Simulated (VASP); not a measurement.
# TlBr (P4/mmm) in VASP: further runs

Runs on TlBr. Level: PBEsol. Tasks: single point.

All numbers are computed with VASP 6.6.1; they aren't measurements. Logs are shortened: lines on timing, memory, paths and dates and some standing lists are left out, and cuts for length are marked.

**1. The cell of the first run**

The structure is tetragonal, space group P4/mmm (No. 123). The conventional cell has a = 3.980 Å, b = 3.980 Å, c = 3.900 Å, α = 90.00°, β = 90.00°, γ = 90.00°. Tl (site symmetry 4/mmm) has 8 Br at 3.42 Å and 6 Tl at 3.90 to 3.98 Å within 4.5 Å. Within 4.5 Å of Br (site symmetry 4/mmm) lie 8 Tl at 3.42 Å and 6 Br at 3.90 to 3.98 Å.

**2. Single point, PBEsol (uniaxial strain)**

Input file INCAR:

```
SYSTEM = TlBr
  ALGO = Normal
  EDIFF = 1E-7
  ENCUT = 520
  GGA = PS
  ISIF = 2
  ISMEAR = 0
  LASPH = .True.
  LCHARG = .False.
  LREAL = .False.
  LWAVE = .False.
  NBANDS = 17
  NELM = 100
  PREC = Accurate
  SIGMA = 0.01
```

Input file KPOINTS:

```
k-points
0
Gamma
  6 6 6
  0 0 0
```

Input file POSCAR:

```
TlBr
1.0
    3.9800000000      0.0000000000      0.0000000000
    0.0000000000      3.9800000000      0.0000000000
    0.0000000000      0.0000000000      3.9004000000
Tl Br
1 1
Direct
    0.0000000000      0.0000000000      0.0000000000
    0.5000000000      0.5000000000      0.5000000000
```

Potentials or basis: VASP PAW PBE potentials, release 64 (Tl_d, Br).

On the command line:

```sh
$ cat potpaw_PBE.64/Tl_d/POTCAR potpaw_PBE.64/Br/POTCAR > POTCAR
$ mpirun -np 1 vasp_std > vasp.out
```

OUTCAR:

```text
SYSTEM = TlBr
   EDIFF = 1E-7
   ENCUT = 520
   GGA = PS
   ISIF = 2
   ISMEAR = 0
   LASPH = .True.
   LREAL = .False.
   NELM = 100
   PREC = Accurate

 ion  position               nearest neighbor table
   1  0.000  0.000  0.000-   2 3.42   2 3.42   2 3.42   2 3.42   2 3.42   2 3.42   2 3.42   2 3.42

   2  0.500  0.500  0.500-   1 3.42   1 3.42   1 3.42   1 3.42   1 3.42   1 3.42   1 3.42   1 3.42

  LATTYP: Found a simple tetragonal cell.
 ALAT       =     3.9800000000
 C/A-ratio  =     0.9800000000

  Lattice vectors:

 A1 = (   3.9800000000,   0.0000000000,   0.0000000000)
 A2 = (   0.0000000000,   3.9800000000,   0.0000000000)
 A3 = (   0.0000000000,   0.0000000000,   3.9004000000)

Analysis of symmetry for initial positions (statically):
=====================================================================
 Subroutine PRICEL returns:
 Original cell was already a primitive cell.

 Routine SETGRP: Setting up the symmetry group for a
 simple tetragonal supercell.

 Subroutine GETGRP returns: Found 16 space group operations
 (whereof 16 operations were pure point group operations)
 out of a pool of 16 trial point group operations.

The static configuration has the point symmetry D_4h.

Analysis of symmetry for dynamics (positions and initial velocities):
=====================================================================
 Subroutine PRICEL returns:
 Original cell was already a primitive cell.

 Routine SETGRP: Setting up the symmetry group for a
 simple tetragonal supercell.

 Subroutine GETGRP returns: Found 16 space group operations
 (whereof 16 operations were pure point group operations)
 out of a pool of 16 trial point group operations.

The dynamic configuration has the point symmetry D_4h.

 Subroutine INISYM returns: Found 16 space group operations
 (whereof 16 operations are pure point group operations),
 and found     1 'primitive' translations

----------------------------------------------------------------------------------------

                                     Primitive cell

  volume of cell :      61.7839

  direct lattice vectors                    reciprocal lattice vectors
     3.980000000  0.000000000  0.000000000     0.251256281  0.000000000  0.000000000
     0.000000000  3.980000000  0.000000000     0.000000000  0.251256281  0.000000000
     0.000000000  0.000000000  3.900400000     0.000000000  0.000000000  0.256383961

  length of vectors
     3.980000000  3.980000000  3.900400000     0.251256281  0.251256281  0.256383961

  position of ions in fractional coordinates (direct lattice)
     0.000000000  0.000000000  0.000000000
     0.500000000  0.500000000  0.500000000
[... 79 lines left out ...]
   EDIFFG = 0.1E-05   stopping-criterion for IOM
   NSW    =      0    number of steps for IOM
   IBRION =     -1    ionic relax: 0-MD 1-quasi-New 2-CG
   NFREE  =      0    steps in history (QN), initial steepest desc. (CG)
   ISIF   =      2    stress and relaxation
   ISYM   =      2    0-nonsym 1-usesym 2-fastsym
   POTIM  = 0.5000    time-step for ionic-motion
   TEBEG  =    0.0;   TEEND  =   0.0 temperature during run
   PSTRESS=    0.0 pullay stress
   NELECT =      20.0000    total number of electrons
   NUPDOWN=      -1.0000    fix difference up-down
   EMIN   =  10.00;   EMAX   =-10.00  energy-range for DOS
   EFERMI =   0.00;   METHOD = LEGACY
   ISMEAR =     0;   SIGMA  =   0.01  broadening in eV -4-tet -1-fermi 0-gaus
   EFERMI_NEDOS =   21; number of points for ismear=-14 and -15
   IALGO  =     38    algorithm
   IMIX   =      4    mixing-type and parameters
     AMIX     =   0.40;   BMIX     =  1.00
     AMIX_MAG =   1.60;   BMIX_MAG =  1.00
  volume/ion in A,a.u.               =      30.89       208.47
  Fermi-wavevector in a.u.,A,eV,Ry     =   1.124069  2.124183 17.191392  1.263532
  Thomas-Fermi vector in A             =   2.260739
   LORBIT       =      0    0 simple, 1 ext, 2 COOP (PROOUT), +10 PAW based schemes
   GGA     = PS    functional components
   LHFCALC =     F    Hartree Fock is set to
   AEXX    =    0.0000 exact exchange contribution
   IVDW    =     0    specifies the selected vdW correction
   LEPSILON=     F    determine dielectric tensor
   LRPA    =     F    only Hartree local field effects (RPA)
 non-spin polarized calculation
 Gauss-broadening in eV      SIGMA  =   0.01
  energy-cutoff  :      520.00
  volume of cell :       61.78
 maximum number of plane-waves:      1695
 NGX is ok and might be reduce to    30
   NGX = 15   NGY = 15   NGZ = 15

 number of electron      20.0000001 magnetization

 Free energy of the ion-electron system (eV)
  ---------------------------------------------------
  ext. energy  EPLUGINS =         0.00000000
  ---------------------------------------------------
  free energy    TOTEN  =        -6.02549856 eV

  energy without entropy =       -6.02549856  energy(sigma->0) =       -6.02549856

 E-fermi :   2.5321     XC(G=0):  -9.2789

 val. band max:        2.4857643588   @ k =   0.5000   0.0000   0.0000
 cond. band min:       4.0657811357   @ k =   0.0000   0.0000   0.5000
 fundamental gap:      1.5800167769
 Fermi energy:         2.5321286723

 k-point     1 :       0.0000    0.0000    0.0000
  band No.  band energies     occupation
      1     -11.4076      2.00000
      2      -7.6459      2.00000
      3      -7.6236      2.00000
      4      -7.4439      2.00000
      5      -7.4439      2.00000
      6      -7.4439      2.00000
[... 457 lines left out ...]
      4      -7.4844      2.00000
      5      -7.4695      2.00000
      6      -7.4212      2.00000
[... 9 lines left out ...]
     16      13.2372      0.00000
     17      13.9220      0.00000

 [... further k-points ...]

------------------------ aborting loop because EDIFF is reached ----------------------------------------

  FORCE on cell =-STRESS in cart. coord.  units (eV):
  Direction    XX          YY          ZZ          XY          YZ          ZX
  --------------------------------------------------------------------------------------
  -------------------------------------------------------------------------------------
  Total       -0.3570316     -0.3570316     -0.1637408      0.0000000      0.0000000      0.0000000
  in kB       -9.2585283     -9.2585283     -4.2461204      0.0000000      0.0000000      0.0000000
  external PRESSURE =      -7.5877257 kB  Pullay stress =       0.0000000 kB

 VOLUME and BASIS-vectors are now :
 -----------------------------------------------------------------------------
  energy-cutoff  :      520.00
  volume of cell :       61.78
      direct lattice vectors                 reciprocal lattice vectors
     3.980000000  0.000000000  0.000000000     0.251256281  0.000000000  0.000000000
     0.000000000  3.980000000  0.000000000     0.000000000  0.251256281  0.000000000
     0.000000000  0.000000000  3.900400000     0.000000000  0.000000000  0.256383961

 POSITION                                       TOTAL-FORCE (eV/Angst)
 -----------------------------------------------------------------------------------
      0.00000      0.00000      0.00000         0.000000      0.000000      0.000000
      1.99000      1.99000      1.95020         0.000000      0.000000      0.000000
 -----------------------------------------------------------------------------------
    total drift:                                0.000000     -0.000000     -0.000000

  FREE ENERGIE OF THE ION-ELECTRON SYSTEM (eV)
  ---------------------------------------------------
  free  energy   TOTEN  =        -6.0254985593 eV

  energy  without entropy=       -6.0254985593  energy(sigma->0) =       -6.02549856
```

stdout:

```text
POSCAR found type information on POSCAR TlBr
 POSCAR found :  2 types and       2 ions
 scaLAPACK will be used
 -----------------------------------------------------------------------------
|                                                                             |
|                                                                             |
|     You enforced a specific xc type in the INCAR file but a different       |
|     I HOPE YOU KNOW WHAT YOU ARE DOING!                                     |
|                                                                             |
 -----------------------------------------------------------------------------

 LDA part: xc-table for (Slater+PW92), standard interpolation
 POSCAR, INCAR and KPOINTS ok, starting setup
 FFT: planning ... GRIDC
 FFT: planning ... GRID_SOFT
 FFT: planning ... GRID
 WAVECAR not read
 entering main loop
```

Run time: 59 s. Hardware: 1 thread of Intel Xeon 8259CL, shared host; peak memory 0.19 GiB.

What came out:

- Free energy: -6.0255 eV
- Pressure: -0.8 GPa
- Band gap on the k mesh: 1.58 eV (least direct gap 1.64 eV)

Stress tensor (GPa, compression positive):
```
-0.93  0.00  0.00
 0.00 -0.93  0.00
 0.00  0.00 -0.42
```

Caveat: the cell differs from its parent crystal (uniaxial strain); the PAW data sets were made with another functional, which shifts forces and pressure a little; spin-orbit coupling is left out, which moves the levels of the heavy elements. A k mesh can miss the band edges.

**3. Single point, PBEsol (uniaxial strain)**

Input file INCAR:

```
SYSTEM = TlBr
PREC = Accurate ; ENCUT = 520
EDIFF = 1E-7 ; ISMEAR = 0
SIGMA = 0.01 ; LREAL = .FALSE.
LASPH = .TRUE. ; NELM = 100
ALGO = Normal ; ISIF = 2
LWAVE = .FALSE. ; LCHARG = .FALSE.
GGA = PS ; NBANDS = 17
```

Input file KPOINTS:

```
regular mesh
0
G
  6 6 6
  0 0 0
```

POSCAR, as its differences from that of step 2:

```diff
@@ -4,3 +4,3 @@
     0.0000000000      3.9800000000      0.0000000000
-    0.0000000000      0.0000000000      3.9004000000
+    0.0000000000      0.0000000000      4.0198000000
 Tl Br
```

Potentials or basis: VASP PAW PBE potentials, release 64 (Tl_d, Br).

On the command line:

```sh
$ cat potpaw_PBE.64/Tl_d/POTCAR potpaw_PBE.64/Br/POTCAR > POTCAR
$ mpirun -np 1 vasp_std > vasp.out
```

OUTCAR:

```text
SYSTEM = TlBr
   PREC = Accurate
   ENCUT = 520
   EDIFF = 1E-7
   ISMEAR = 0
   LREAL = .FALSE.
   LASPH = .TRUE.
   NELM = 100
   ISIF = 2
   GGA = PS

 ion  position               nearest neighbor table
   1  0.000  0.000  0.000-   2 3.46   2 3.46   2 3.46   2 3.46   2 3.46   2 3.46   2 3.46   2 3.46

   2  0.500  0.500  0.500-   1 3.46   1 3.46   1 3.46   1 3.46   1 3.46   1 3.46   1 3.46   1 3.46

  LATTYP: Found a simple tetragonal cell.
 ALAT       =     3.9800000000
 C/A-ratio  =     1.0100000000

  Lattice vectors:

 A1 = (   3.9800000000,   0.0000000000,   0.0000000000)
 A2 = (   0.0000000000,   3.9800000000,   0.0000000000)
 A3 = (   0.0000000000,   0.0000000000,   4.0198000000)

Analysis of symmetry for initial positions (statically):
=====================================================================
 Subroutine PRICEL returns:
 Original cell was already a primitive cell.

 Routine SETGRP: Setting up the symmetry group for a
 simple tetragonal supercell.

 Subroutine GETGRP returns: Found 16 space group operations
 (whereof 16 operations were pure point group operations)
 out of a pool of 16 trial point group operations.

The static configuration has the point symmetry D_4h.

Analysis of symmetry for dynamics (positions and initial velocities):
=====================================================================
 Subroutine PRICEL returns:
 Original cell was already a primitive cell.

 Routine SETGRP: Setting up the symmetry group for a
 simple tetragonal supercell.

 Subroutine GETGRP returns: Found 16 space group operations
 (whereof 16 operations were pure point group operations)
 out of a pool of 16 trial point group operations.

The dynamic configuration has the point symmetry D_4h.

 Subroutine INISYM returns: Found 16 space group operations
 (whereof 16 operations are pure point group operations),
 and found     1 'primitive' translations

----------------------------------------------------------------------------------------

                                     Primitive cell
[... 112 lines left out ...]
  volume/ion in A,a.u.               =      31.84       214.85
  Fermi-wavevector in a.u.,A,eV,Ry     =   1.112828  2.102940 16.849261  1.238386
  Thomas-Fermi vector in A             =   2.249406
   LORBIT       =      0    0 simple, 1 ext, 2 COOP (PROOUT), +10 PAW based schemes
   GGA     = PS    functional components
   LHFCALC =     F    Hartree Fock is set to
   AEXX    =    0.0000 exact exchange contribution
   IVDW    =     0    specifies the selected vdW correction
   LEPSILON=     F    determine dielectric tensor
   LRPA    =     F    only Hartree local field effects (RPA)
 non-spin polarized calculation
 Gauss-broadening in eV      SIGMA  =   0.01
  energy-cutoff  :      520.00
  volume of cell :       63.68
 maximum number of plane-waves:      1743
 NGX is ok and might be reduce to    30
   NGX = 15   NGY = 15   NGZ = 15

 number of electron      20.0000005 magnetization

 Free energy of the ion-electron system (eV)
  ---------------------------------------------------
  ext. energy  EPLUGINS =         0.00000000
  ---------------------------------------------------
  free energy    TOTEN  =        -6.01416571 eV

  energy without entropy =       -6.01416571  energy(sigma->0) =       -6.01416571

 E-fermi :   2.2193     XC(G=0):  -9.1355

 val. band max:        2.1587270276   @ k =   0.0000   0.0000   0.5000
 cond. band min:       3.8803776230   @ k =   0.5000   0.0000   0.0000
 fundamental gap:      1.7216505954
 Fermi energy:         2.2193046869

 k-point     1 :       0.0000    0.0000    0.0000
  band No.  band energies     occupation
      1     -11.5528      2.00000
      2      -7.9007      2.00000
      3      -7.8906      2.00000
      4      -7.7217      2.00000
      5      -7.7213      2.00000
      6      -7.7213      2.00000
[... 457 lines left out ...]
      4      -7.7498      2.00000
      5      -7.7425      2.00000
      6      -7.6989      2.00000
[... 9 lines left out ...]
     16      13.0235      0.00000
     17      13.5944      0.00000

 [... further k-points ...]

------------------------ aborting loop because EDIFF is reached ----------------------------------------

  FORCE on cell =-STRESS in cart. coord.  units (eV):
  Direction    XX          YY          ZZ          XY          YZ          ZX
  --------------------------------------------------------------------------------------
  -------------------------------------------------------------------------------------
  Total       -0.5247484     -0.5247484     -0.6199557      0.0000000      0.0000000     -0.0000000
  in kB      -13.2035623    -13.2035623    -15.5991386      0.0000000      0.0000000     -0.0000000
  external PRESSURE =     -14.0020877 kB  Pullay stress =       0.0000000 kB

 VOLUME and BASIS-vectors are now :
 -----------------------------------------------------------------------------
  energy-cutoff  :      520.00
  volume of cell :       63.68
      direct lattice vectors                 reciprocal lattice vectors
     3.980000000  0.000000000  0.000000000     0.251256281  0.000000000  0.000000000
     0.000000000  3.980000000  0.000000000     0.000000000  0.251256281  0.000000000
     0.000000000  0.000000000  4.019800000     0.000000000  0.000000000  0.248768595

 POSITION                                       TOTAL-FORCE (eV/Angst)
 -----------------------------------------------------------------------------------
      0.00000      0.00000      0.00000         0.000000      0.000000      0.000000
      1.99000      1.99000      2.00990         0.000000      0.000000      0.000000
 -----------------------------------------------------------------------------------
    total drift:                                0.000000     -0.000000     -0.000000

  FREE ENERGIE OF THE ION-ELECTRON SYSTEM (eV)
  ---------------------------------------------------
  free  energy   TOTEN  =        -6.0141657082 eV

  energy  without entropy=       -6.0141657082  energy(sigma->0) =       -6.01416571
```

Run time: 55 s. Hardware: 1 thread of Intel Xeon 8259CL, shared host; peak memory 0.2 GiB.

What came out:

```yaml
Free_energy: -6.0142 eV
Pressure: -1.4 GPa
Band_gap_on_the_k_mesh: 1.72 eV (least direct gap 1.75 eV)
```

Stress tensor (GPa, compression positive):
```
-1.32  0.00  0.00
 0.00 -1.32  0.00
 0.00  0.00 -1.56
```

Caveat: the cell differs from its parent crystal (uniaxial strain); the PAW data sets were made with another functional, which shifts forces and pressure a little; spin-orbit coupling is left out, which moves the levels of the heavy elements.

(Continued in part 2 of 2.)
